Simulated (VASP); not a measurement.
# SnPt (P6_3/mmc) in VASP: a series of runs, part 3 of 3

VASP 6.6.1.

**5. Single point, PBEsol**

This run uses another cell than the first one, of 19.81 Å³/atom.

INCAR

```
ALGO     = Normal         # electronic algorithm
EDIFF    = 1E-7           # SCF threshold, eV
ENCUT    = 520            # plane-wave cutoff, eV
GGA      = PS             # functional
ISIF     = 2              # what is computed and relaxed
ISMEAR   = 1              # smearing method
LASPH    = True           # aspherical terms in the spheres
LCHARG   = True           # write CHGCAR
LELF     = True           # ELF
LREAL    = False          # projectors in reciprocal space
LVHAR    = True         
LWAVE    = False          # write WAVECAR
NBANDS   = 32             # bands
NELM     = 80             # most SCF steps
PREC     = Accurate       # precision mode
SIGMA    = 0.05           # smearing width, eV
```

KPOINTS

```
k-points
0
Gamma
  7 7 4
```

POSCAR

```
SnPt
1.0
    4.1014000000      0.0000000000      0.0000000000
   -2.0507000000      3.5519170000      0.0000000000
    0.0000000000      0.0000000000      5.4405000000
Sn Pt
2 2
Direct
    0.3333333333      0.6666666667      0.2500000000
    0.6666666667      0.3333333333      0.7500000000
    0.0000000000      0.0000000000      0.0000000000
    0.0000000000      0.0000000000      0.5000000000
```

Potentials or basis: VASP PAW PBE potentials, release 64 (Sn_d, Pt).

Started as:

```sh
> cat potpaw_PBE.64/Sn_d/POTCAR potpaw_PBE.64/Pt/POTCAR > POTCAR
> mpirun -np 1 vasp_std > vasp.out
```

OUTCAR:

```text
EDIFF = 1E-7
   ENCUT = 520
   GGA = PS
   ISIF = 2
   ISMEAR = 1
   LASPH = True
   LREAL = False
   NELM = 80
   PREC = Accurate

 ion  position               nearest neighbor table
   1  0.333  0.667  0.250-   3 2.73   4 2.73   3 2.73   4 2.73   3 2.73   4 2.73   2 3.61   2 3.61
                             2 3.61   2 3.61   2 3.61   2 3.61
   2  0.667  0.333  0.750-   3 2.73   4 2.73   3 2.73   4 2.73   3 2.73   4 2.73   1 3.61   1 3.61
                             1 3.61   1 3.61   1 3.61   1 3.61
[... 1045 lines left out ...]
  --------------------------------------------------------------------------------------
  -------------------------------------------------------------------------------------
  Total        0.6368037      0.6368038      0.6707625      0.0000000     -0.0000000     -0.0000000
  in kB       12.8730779     12.8730809     13.5595607      0.0000000     -0.0000000     -0.0000000
  external PRESSURE =      13.1019065 kB  Pullay stress =       0.0000000 kB

 VOLUME and BASIS-vectors are now :
 -----------------------------------------------------------------------------
  energy-cutoff  :      520.00
  volume of cell :       79.26
      direct lattice vectors                 reciprocal lattice vectors
     4.101400000  0.000000000  0.000000000     0.243819184  0.140769055  0.000000000
    -2.050700000  3.551917000  0.000000000     0.000000000  0.281538110  0.000000000
     0.000000000  0.000000000  5.440500000     0.000000000  0.000000000  0.183806635

 POSITION                                       TOTAL-FORCE (eV/Angst)
 -----------------------------------------------------------------------------------
     -0.00000      2.36794      1.36013        -0.000000      0.000000      0.000000
      2.05070      1.18397      4.08038         0.000000     -0.000000      0.000000
      0.00000      0.00000      0.00000        -0.000000      0.000000      0.000000
      0.00000      0.00000      2.72025        -0.000000      0.000000      0.000000
 -----------------------------------------------------------------------------------
    total drift:                                0.000000     -0.000000      0.000000

  FREE ENERGIE OF THE ION-ELECTRON SYSTEM (eV)
  ---------------------------------------------------
  free  energy   TOTEN  =       -24.7884623267 eV

  energy  without entropy=      -24.7879565220  energy(sigma->0) =      -24.78829373
```

It took 61 s on 1 thread of Intel Xeon 6975P-C, shared host; peak memory 0.22 GiB.

What came out:

- Free energy: -24.7885 eV
- Pressure: 1.3 GPa
- Band gap on the k mesh: zero (bands 24 and 25 overlap by 3.76 eV)

Caveat: the PAW data sets were made with another functional, which shifts forces and pressure a little; spin-orbit coupling is left out, which moves the levels of the heavy elements.

**6. Single point, PBEsol**

This run uses another cell than the first one, of 20.34 Å³/atom.

INCAR

```
SYSTEM = SnPt
ALGO = Normal
EDIFF = 1E-7
ENCUT = 520
GGA = PS
ISIF = 2
ISMEAR = 1
LASPH = .TRUE.
LCHARG = .FALSE.
LREAL = .FALSE.
LWAVE = .FALSE.
NBANDS = 32
NELM = 100
PREC = Accurate
SIGMA = 0.05
```

KPOINTS

```
k-points
0
G
  7 7 4
  0 0 0
```

POSCAR

```
SnPt
1.0
    4.1375375448      0.0000000000      0.0000000000
   -2.0687687724      3.5832130355      0.0000000000
    0.0000000000      0.0000000000      5.4884363907
Sn Pt
2 2
Direct
    0.3333333333      0.6666666667      0.2500000000
    0.6666666667      0.3333333333      0.7500000000
    0.0000000000      0.0000000000      0.0000000000
    0.0000000000      0.0000000000      0.5000000000
```

Potentials or basis: VASP PAW PBE potentials, release 64 (Sn_d, Pt).

Started as:

```sh
> cat potpaw_PBE.64/Sn_d/POTCAR potpaw_PBE.64/Pt/POTCAR > POTCAR
> mpirun -np 1 vasp_std > vasp.out
```

It took 58 s on 1 thread of Intel Xeon 6975P-C, shared host; peak memory 0.23 GiB.

It converged, with:

```
Free energy            : -24.7807 eV
Pressure               : -2.6 GPa
Band gap on the k mesh : zero (bands 24 and 25 overlap by 3.66 eV)
```

Stress tensor (GPa, compression positive):
```
-2.38  0.00  0.00
 0.00 -2.38  0.00
 0.00  0.00 -3.00
```

Levels at points of the mesh, in eV from the Fermi level:
```tsv
k point	band 20	band 21	band 22	band 23	band 24	band 25	band 26	band 27	band 28	band 29
(0.00, 0.00, 0.00)	-3.13	-1.88	-1.88	1.19	1.78	1.78	3.78	4.76	5.23	5.23
(0.00, 0.00, 0.50)	-3.27	-3.27	-3.27	0.95	0.95	4.03	4.03	4.03	4.03	6.29
```

Caveat: the PAW data sets were made with another functional, which shifts forces and pressure a little; spin-orbit coupling is left out, which moves the levels of the heavy elements.

**7. Overview**

| cell | gap on the mesh (eV) | pressure (GPa) |
| --- | --- | --- |
| a = 3.989, b = 3.989, c = 5.291 Å, angles 90.0, 90.0, 120.0°, 4 atoms | none | 17.7 |
| a = 4.027, b = 4.027, c = 5.342 Å, angles 90.0, 90.0, 120.0°, 4 atoms | none | 11.3 |
| a = 4.065, b = 4.065, c = 5.392 Å, angles 90.0, 90.0, 120.0°, 4 atoms | none | 5.9 |
| a = 4.101, b = 4.101, c = 5.441 Å, angles 90.0, 90.0, 120.0°, 4 atoms | none | 1.3 |
| a = 4.138, b = 4.138, c = 5.488 Å, angles 90.0, 90.0, 120.0°, 4 atoms | none | -2.6 |

Alike in all rows: task single point; level PBEsol; potentials or basis VASP PAW PBE potentials, release 64 (Sn_d, Pt); no spin polarisation; k mesh 7 × 7 × 4; cutoff (eV) 520; smearing methfessel-paxton 0.05 eV.

Caveats: the PAW data sets were made with another functional, which shifts forces and pressure a little; spin-orbit coupling is left out, which moves the levels of the heavy elements; the cell stands under pressure (at least some runs).

Absolute energies hang on the potentials; compare differences alone.
